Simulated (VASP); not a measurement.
# MnRh (Pm-3m) in VASP: notebook

The runs below take MnRh through single point, with PBEsol.

All numbers are computed with VASP 6.6.1; they aren't measurements. Logs are shortened: lines on timing, memory, paths and dates and some standing lists are left out, and cuts for length are marked.

## Step 1: The cell of the first run

Symmetry: Pm-3m, No. 221, cubic system. Conventional cell: a = 2.987 Å, b = 2.987 Å, c = 2.987 Å, α = 90.00°, β = 90.00°, γ = 90.00°. Mn (site symmetry m-3m) has 8 Rh at 2.59 Å and 6 Mn at 2.99 Å within 3.4 Å. Rh (site symmetry m-3m) has 8 Mn at 2.59 Å and 6 Rh at 2.99 Å within 3.4 Å.

## Step 2: Single point, PBEsol, collinear spin, ferromagnetic start (13.33 Å³/atom)

INCAR

```
SYSTEM = MnRh
PREC = Accurate
ENCUT = 520
EDIFF = 1E-6
ISMEAR = 0
SIGMA = 0.15
LREAL = .False.
LASPH = .True.
NELM = 150
ALGO = Normal
ISIF = 2
LWAVE = .False.
LCHARG = .False.
ISPIN = 2
MAGMOM = 1.4 0.4
LORBIT = 11
NUPDOWN = 1.8
LMAXMIX = 4
GGA = PS
NBANDS = 25
```

KPOINTS

```
Automatic mesh
0
Gamma
  16 16 16
  0 0 0
```

POSCAR

```
MnRh
1.0
    2.9874929526      0.0000000000      0.0000000000
    0.0000000000      2.9874929526      0.0000000000
    0.0000000000      0.0000000000      2.9874929526
Mn Rh
1 1
Direct
    0.0000000000      0.0000000000      0.0000000000
    0.5000000000      0.5000000000      0.5000000000
```

Potentials or basis: VASP PAW PBE potentials, release 64 (Mn_pv, Rh_pv).

The run is started by

```sh
$ cat potpaw_PBE.64/Mn_pv/POTCAR potpaw_PBE.64/Rh_pv/POTCAR > POTCAR
$ mpirun -np 1 vasp_std > vasp.out
```

OUTCAR:

```text
SYSTEM = MnRh
   PREC = Accurate
   ENCUT = 520
   EDIFF = 1E-6
   ISMEAR = 0
   LREAL = .False.
   LASPH = .True.
   NELM = 150
   ISIF = 2
   ISPIN = 2
   LORBIT = 11
   NUPDOWN = 1.8
   GGA = PS

 ion  position               nearest neighbor table
   1  0.000  0.000  0.000-   2 2.59   2 2.59   2 2.59   2 2.59   2 2.59   2 2.59   2 2.59   2 2.59

   2  0.500  0.500  0.500-   1 2.59   1 2.59   1 2.59   1 2.59   1 2.59   1 2.59   1 2.59   1 2.59

  LATTYP: Found a simple cubic cell.
 ALAT       =     2.9874929526

  Lattice vectors:

 A1 = (   2.9874929526,   0.0000000000,   0.0000000000)
 A2 = (   0.0000000000,   2.9874929526,   0.0000000000)
 A3 = (   0.0000000000,   0.0000000000,   2.9874929526)

Analysis of symmetry for initial positions (statically):
=====================================================================
 Subroutine PRICEL returns:
 Original cell was already a primitive cell.

 Routine SETGRP: Setting up the symmetry group for a
 simple cubic supercell.

 Subroutine GETGRP returns: Found 48 space group operations
 (whereof 48 operations were pure point group operations)
 out of a pool of 48 trial point group operations.

The static configuration has the point symmetry O_h .

Analysis of symmetry for dynamics (positions and initial velocities):
=====================================================================
 Subroutine PRICEL returns:
 Original cell was already a primitive cell.

 Routine SETGRP: Setting up the symmetry group for a
 simple cubic supercell.

 Subroutine GETGRP returns: Found 48 space group operations
 (whereof 48 operations were pure point group operations)
 out of a pool of 48 trial point group operations.

The dynamic configuration has the point symmetry O_h .

Analysis of structural, dynamic, and magnetic symmetry:
=====================================================================
 Subroutine PRICEL returns:
 Original cell was already a primitive cell.

 Routine SETGRP: Setting up the symmetry group for a
 simple cubic supercell.

 Subroutine GETGRP returns: Found 48 space group operations
 (whereof 48 operations were pure point group operations)
 out of a pool of 48 trial point group operations.

The overall configuration has the point symmetry O_h .

 Subroutine INISYM returns: Found 48 space group operations
 (whereof 48 operations are pure point group operations),
 and found     1 'primitive' translations

----------------------------------------------------------------------------------------

                                     Primitive cell

  volume of cell :      26.6637

  direct lattice vectors                    reciprocal lattice vectors
     2.987492953  0.000000000  0.000000000     0.334728823  0.000000000  0.000000000
     0.000000000  2.987492953  0.000000000     0.000000000  0.334728823  0.000000000
     0.000000000  0.000000000  2.987492953     0.000000000  0.000000000  0.334728823

  length of vectors
     2.987492953  2.987492953  2.987492953     0.334728823  0.334728823  0.334728823

  position of ions in fractional coordinates (direct lattice)
     0.000000000  0.000000000  0.000000000
     0.500000000  0.500000000  0.500000000

  ion indices of the primitive-cell ions
   primitive index   ion index
                 1           1
                 2           2

----------------------------------------------------------------------------------------

 KPOINTS: Automatic mesh

Automatic generation of k-mesh.
 Grid dimensions read from file:
 generate k-points for:   16   16   16

 Generating k-lattice:

  Cartesian coordinates                     Fractional coordinates (reciprocal lattice)
     0.020920551  0.000000000  0.000000000     0.062500000  0.000000000  0.000000000
     0.000000000  0.020920551  0.000000000     0.000000000  0.062500000  0.000000000
     0.000000000  0.000000000  0.020920551     0.000000000  0.000000000  0.062500000

  Length of vectors
     0.020920551  0.020920551  0.020920551

  Shift w.r.t. Gamma in fractional coordinates (k-lattice)
     0.000000000  0.000000000  0.000000000

 Subroutine IBZKPT returns following result:
 ===========================================

 Found    165 irreducible k-points:

 Following reciprocal coordinates:
            Coordinates               Weight
  0.000000  0.000000  0.000000      1.000000
  0.062500  0.000000  0.000000      6.000000
  0.125000  0.000000  0.000000      6.000000
  0.187500  0.000000  0.000000      6.000000
  0.250000  0.000000  0.000000      6.000000
  0.312500  0.000000  0.000000      6.000000
[... 16 lines left out ...]
  0.437500  0.125000  0.000000     24.000000
  0.500000  0.125000  0.000000     12.000000
 [... further k-points ...]
   k-points           NKPTS =    165   k-points in BZ     NKDIM =    165   number of bands    NBANDS=     25
   number of dos      NEDOS =    301   number of ions     NIONS =      2
   total plane-waves  NPLWV =  13824
   dimension x,y,z NGX =    24 NGY =   24 NGZ =   24
   dimension x,y,z NGXF=    48 NGYF=   48 NGZF=   48
   ions per type =               1   1
   NGX,Y,Z   is equivalent  to a cutoff of  13.36, 13.36, 13.36 a.u.
   NGXF,Y,Z  is equivalent  to a cutoff of  26.71, 26.71, 26.71 a.u.
 SYSTEM =  MnRh
   PREC   = accura    normal or accurate (medium, high low for compatibility)
   ISTART =      0    job   : 0-new  1-cont  2-samecut
   ICHARG =      2    charge: 1-file 2-atom 10-const
   ISPIN  =      2    spin polarized calculation?
   LNONCOLLINEAR =      F non collinear calculations
   LSORBIT =      F    spin-orbit coupling
   LASPH  =      T    aspherical Exc in radial PAW
   ENCUT  =  520.0 eV  38.22 Ry    6.18 a.u.   5.55  5.55  5.55*2*pi/ulx,y,z
   NELM   =    150;   NELMIN=  2; NELMDL= -5     # of ELM steps
   EDIFF  = 0.1E-05   stopping-criterion for ELM
   LREAL  =      F    real-space projection
   EDIFFG = 0.1E-04   stopping-criterion for IOM
   NSW    =      0    number of steps for IOM
   IBRION =     -1    ionic relax: 0-MD 1-quasi-New 2-CG
   NFREE  =      0    steps in history (QN), initial steepest desc. (CG)
   ISIF   =      2    stress and relaxation
   ISYM   =      2    0-nonsym 1-usesym 2-fastsym
   POTIM  = 0.5000    time-step for ionic-motion
   TEBEG  =    0.0;   TEEND  =   0.0 temperature during run
   PSTRESS=    0.0 pullay stress
   NELECT =      28.0000    total number of electrons
   NUPDOWN=       1.8000    fix difference up-down
   EMIN   =  10.00;   EMAX   =-10.00  energy-range for DOS
   EFERMI =   0.00;   METHOD = LEGACY
   ISMEAR =     0;   SIGMA  =   0.15  broadening in eV -4-tet -1-fermi 0-gaus
   EFERMI_NEDOS =   21; number of points for ismear=-14 and -15
   IALGO  =     38    algorithm
   IMIX   =      4    mixing-type and parameters
     AMIX     =   0.40;   BMIX     =  1.00
     AMIX_MAG =   1.60;   BMIX_MAG =  1.00
  volume/ion in A,a.u.               =      13.33        89.97
  Fermi-wavevector in a.u.,A,eV,Ry     =   1.664002  3.144509 37.673226  2.768904
  Thomas-Fermi vector in A             =   2.750622
   LORBIT       =     11    0 simple, 1 ext, 2 COOP (PROOUT), +10 PAW based schemes
   GGA     = PS    functional components
   LHFCALC =     F    Hartree Fock is set to
   AEXX    =    0.0000 exact exchange contribution
   IVDW    =     0    specifies the selected vdW correction
   LEPSILON=     F    determine dielectric tensor
   LRPA    =     F    only Hartree local field effects (RPA)
 spin polarized calculation
 Gauss-broadening in eV      SIGMA  =   0.15
  energy-cutoff  :      520.00
  volume of cell :       26.66
 maximum number of plane-waves:       739
 NGX is ok and might be reduce to    24
   NGX = 11   NGY = 11   NGZ = 11

 number of electron      27.9999998 magnetization       1.8000005

 Free energy of the ion-electron system (eV)
  ---------------------------------------------------
  ext. energy  EPLUGINS =         0.00000000
  ---------------------------------------------------
  free energy    TOTEN  =       -17.30259151 eV

  energy without entropy =      -17.24878340  energy(sigma->0) =      -17.27568745

 E-fermi :  10.5248     XC(G=0): -13.6476

 val. band max:       10.5248185901   @ k =   0.3125   0.2500   0.1250
 cond. band min:       9.8647907465   @ k =   0.4375   0.3125   0.1250
 fundamental gap:     -0.6600278435
 Fermi energy:         9.8614473216

 spin component 1

 k-point     1 :       0.0000    0.0000    0.0000
  band No.  band energies     occupation
      1     -38.6548      1.00000
      2     -38.6548      1.00000
      3     -38.6548      1.00000
      4     -36.2886      1.00000
      5     -36.2886      1.00000
      6     -36.2886      1.00000
[... 17 lines left out ...]
     24      30.0912      0.00000
     25      30.0912      0.00000

 k-point     2 :       0.0625    0.0000    0.0000
  band No.  band energies     occupation
      1     -38.6565      1.00000
      2     -38.6541      1.00000
      3     -38.6541      1.00000
      4     -36.2945      1.00000
      5     -36.2889      1.00000
      6     -36.2889      1.00000
[... 17 lines left out ...]
     24      30.0732      0.00000
     25      30.1717      0.00000

 k-point     3 :       0.1250    0.0000    0.0000
  band No.  band energies     occupation
      1     -38.6613      1.00000
      2     -38.6519      1.00000
      3     -38.6519      1.00000
      4     -36.3111      1.00000
      5     -36.2897      1.00000
      6     -36.2897      1.00000
[... 552 lines left out ...]
 k-point    23 :       0.4375    0.1250    0.0000
  band No.  band energies     occupation
      1     -38.7005      1.00000
      2     -38.6486      1.00000
      3     -38.6349      1.00000
      4     -36.4286      1.00000
      5     -36.3104      1.00000
      6     -36.2944      1.00000
[... 17 lines left out ...]
     24      28.6367      0.00000
     25      29.8426      0.00000

 k-point    24 :       0.5000    0.1250    0.0000
  band No.  band energies     occupation
      1     -38.7022      1.00000
      2     -38.6482      1.00000
      3     -38.6342      1.00000
      4     -36.4340      1.00000
      5     -36.3105      1.00000
      6     -36.2946      1.00000
[... 17 lines left out ...]
     24      28.6722      0.00000
     25      29.9238      0.00000

 [... further k-points ...]

 spin component 2

 k-point     1 :       0.0000    0.0000    0.0000
  band No.  band energies     occupation
      1     -36.6826      1.00000
      2     -36.6826      1.00000
      3     -36.6826      1.00000
      4     -36.2678      1.00000
      5     -36.2678      1.00000
      6     -36.2678      1.00000
[... 17 lines left out ...]
     24      30.0967      0.00000
     25      30.0967      0.00000

 k-point     2 :       0.0625    0.0000    0.0000
  band No.  band energies     occupation
      1     -36.6824      1.00000
      2     -36.6784      1.00000
      3     -36.6784      1.00000
      4     -36.2758      1.00000
      5     -36.2716      1.00000
      6     -36.2716      1.00000
[... 17 lines left out ...]
     24      30.0739      0.00000
     25      30.1812      0.00000

 k-point     3 :       0.1250    0.0000    0.0000
  band No.  band energies     occupation
      1     -36.6813      1.00000
      2     -36.6660      1.00000
      3     -36.6660      1.00000
      4     -36.2990      1.00000
      5     -36.2826      1.00000
      6     -36.2826      1.00000
[... 552 lines left out ...]
 k-point    23 :       0.4375    0.1250    0.0000
  band No.  band energies     occupation
      1     -36.6858      1.00000
      2     -36.6040      1.00000
      3     -36.5072      1.00000
      4     -36.4488      1.00000
      5     -36.4288      1.00000
      6     -36.3698      1.00000
[... 17 lines left out ...]
     24      28.8228      0.00000
     25      30.1277      0.00000

 k-point    24 :       0.5000    0.1250    0.0000
  band No.  band energies     occupation
      1     -36.6686      1.00000
      2     -36.6300      1.00000
      3     -36.4797      1.00000
      4     -36.4558      1.00000
      5     -36.4208      1.00000
      6     -36.3958      1.00000
[... 17 lines left out ...]
     24      28.7927      0.00000
     25      30.2834      0.00000

 [... further k-points ...]
[... 5 lines left out ...]
  --------------------------------------------------------------------------------------
  -------------------------------------------------------------------------------------
  Total       -1.8301886     -1.8301886     -1.8301886      0.0000000      0.0000000      0.0000000
  in kB     -109.9729180   -109.9729180   -109.9729180      0.0000000      0.0000000      0.0000000
  external PRESSURE =    -109.9729180 kB  Pullay stress =       0.0000000 kB

 VOLUME and BASIS-vectors are now :
 -----------------------------------------------------------------------------
  energy-cutoff  :      520.00
  volume of cell :       26.66
      direct lattice vectors                 reciprocal lattice vectors
     2.987492953  0.000000000  0.000000000     0.334728823  0.000000000  0.000000000
     0.000000000  2.987492953  0.000000000     0.000000000  0.334728823  0.000000000
     0.000000000  0.000000000  2.987492953     0.000000000  0.000000000  0.334728823

 POSITION                                       TOTAL-FORCE (eV/Angst)
 -----------------------------------------------------------------------------------
      0.00000      0.00000      0.00000         0.000000      0.000000      0.000000
      1.49375      1.49375      1.49375         0.000000      0.000000      0.000000
 -----------------------------------------------------------------------------------
    total drift:                                0.000000      0.000000     -0.000000

  FREE ENERGIE OF THE ION-ELECTRON SYSTEM (eV)
  ---------------------------------------------------
  free  energy   TOTEN  =       -17.3025915084 eV

  energy  without entropy=      -17.2487834003  energy(sigma->0) =      -17.27568745

 total charge

# of ion       s       p       d       tot
------------------------------------------
    1        0.353   6.293   5.036  11.683
    2        0.415   6.299   7.091  13.805
--------------------------------------------------
tot          0.769  12.592  12.127  25.488

 magnetization (x)

# of ion       s       p       d       tot
------------------------------------------
    1        0.004   0.004   2.016   2.024
    2       -0.022  -0.024  -0.209  -0.255
--------------------------------------------------
tot         -0.018  -0.020   1.807   1.769
```

It took 63 s on 1 thread of Intel Xeon 6975P-C (Granite Rapids), shared host; peak memory 0.27 GiB.

Results:

- Free energy: -17.3026 eV
- Pressure: -11.0 GPa
- Net moment: 1.80 μB per cell
- Site moments: Mn +2.02; Rh -0.26 μB
- Valence electrons inside the program's atomic spheres: Mn 11.68; Rh 13.80

Caveat: the cell stands under tension; the PAW data sets were made with another functional, which shifts forces and pressure a little; the total moment is fixed, so each spin has its own Fermi level and the state may be an excited one.

## Step 3: Single point, PBEsol, collinear spin, ferromagnetic start (16.66 Å³/atom)

This run uses another cell than the first one, of 16.66 Å³/atom.

INCAR

```
SYSTEM = MnRh
PREC     = Accurate       ! precision mode
ENCUT    = 520            ! plane-wave cutoff, eV
EDIFF    = 1E-6           ! SCF threshold, eV
ISMEAR   = 0              ! smearing method
SIGMA    = 0.15           ! smearing width, eV
LREAL    = .FALSE.        ! projectors in reciprocal space
LASPH    = .TRUE.         ! aspherical terms in the spheres
NELM     = 150            ! most SCF steps
ALGO     = Normal         ! electronic algorithm
ISIF     = 2              ! what is computed and relaxed
LWAVE    = .FALSE.        ! write WAVECAR
LCHARG   = .FALSE.        ! write CHGCAR
ISPIN    = 2              ! spin polarisation
MAGMOM   = 1.75 0.5       ! initial moments
LORBIT   = 11             ! projections on sites
NUPDOWN  = 2.25           ! fixed moment
LMAXMIX  = 4              ! l up to which the mixer works
GGA      = PS             ! functional
NBANDS   = 25             ! bands
```

KPOINTS

```
regular mesh
0
G
  16 16 16
  0 0 0
```

POSCAR

```
MnRh
1.0
    3.2181906685      0.0000000000      0.0000000000
    0.0000000000      3.2181906685      0.0000000000
    0.0000000000      0.0000000000      3.2181906685
Mn Rh
1 1
Direct
    0.0000000000      0.0000000000      0.0000000000
    0.5000000000      0.5000000000      0.5000000000
```

Potentials or basis: VASP PAW PBE potentials, release 64 (Mn_pv, Rh_pv).

The run is started by

```sh
$ cat potpaw_PBE.64/Mn_pv/POTCAR potpaw_PBE.64/Rh_pv/POTCAR > POTCAR
$ mpirun -np 1 vasp_std > vasp.out
```

It took 2.1 min on 1 thread of AMD EPYC 9R45 (Zen 5), shared host; peak memory 0.28 GiB.

Results (log left out):

```
Free energy                                           : -16.5333 eV
Pressure                                              : -29.4 GPa
Net moment                                            : 2.25 μB per cell
Site moments                                          : Mn +3.00; Rh -0.79 μB
Valence electrons inside the program's atomic spheres : Mn 11.39; Rh 13.55
```

Caveat: the cell stands under tension; the PAW data sets were made with another functional, which shifts forces and pressure a little; the total moment is fixed, so each spin has its own Fermi level and the state may be an excited one.

## Step 4: Single point, PBEsol, collinear spin, ferromagnetic start (16.66 Å³/atom)

This run uses another cell than the first one, of 16.66 Å³/atom.

INCAR

```
SYSTEM = MnRh
  PREC = Accurate
  ENCUT = 520
  EDIFF = 1E-7
  ISMEAR = 0
  SIGMA = 0.15
  LREAL = .FALSE.
  LASPH = .TRUE.
  NELM = 150
  ALGO = Fast
  ISIF = 2
  LWAVE = .FALSE.
  LCHARG = .TRUE.
  ISPIN = 2
  MAGMOM = 2.45 0.7
  LORBIT = 11
  NUPDOWN = 3.15
  LMAXMIX = 4
  GGA = PS
  LELF = .TRUE.
  LVHAR = .TRUE.
  NBANDS = 25
```

KPOINTS is that of step 3.

POSCAR is that of step 3.

The run is started by

```sh
$ cat potpaw_PBE.64/Mn_pv/POTCAR potpaw_PBE.64/Rh_pv/POTCAR > POTCAR
$ mpirun -np 1 vasp_std > vasp.out
```

Wall time 2.4 min (1 thread of AMD EPYC 9R45 (Zen 5), shared host); peak memory 0.27 GiB.

Results (log left out):

```yaml
Free_energy: -16.9642 eV
Pressure: -27.4 GPa
Net_moment: 3.15 μB per cell
Site_moments: Mn +3.49; Rh -0.42 μB
Valence_electrons_inside_the_program's_atomic_spheres: Mn 11.37; Rh 13.57
```

Caveat: the cell stands under tension; the PAW data sets were made with another functional, which shifts forces and pressure a little; the total moment is fixed, so each spin has its own Fermi level and the state may be an excited one.

## Step 5: The runs side by side

| fixed moment (μB) | cell | pressure (GPa) | moment (μB) |
| --- | --- | --- | --- |
| 1.8 | a = 2.987 Å, 2 atoms | -11.0 | 1.80 |
| 2.25 | a = 3.218 Å, 2 atoms | -29.4 | 2.25 |
| 3.15 | a = 3.218 Å, 2 atoms | -27.4 | 3.15 |

Alike in all rows: task single point; level PBEsol; potentials or basis VASP PAW PBE potentials, release 64 (Mn_pv, Rh_pv); spin collinear, ferromagnetic start; k mesh 16 × 16 × 16; cutoff (eV) 520; smearing gaussian 0.15 eV.

Caveats: the cell stands under tension; the PAW data sets were made with another functional, which shifts forces and pressure a little; the total moment is fixed, so each spin has its own Fermi level and the state may be an excited one.

Absolute energies hang on the potentials; compare differences alone.
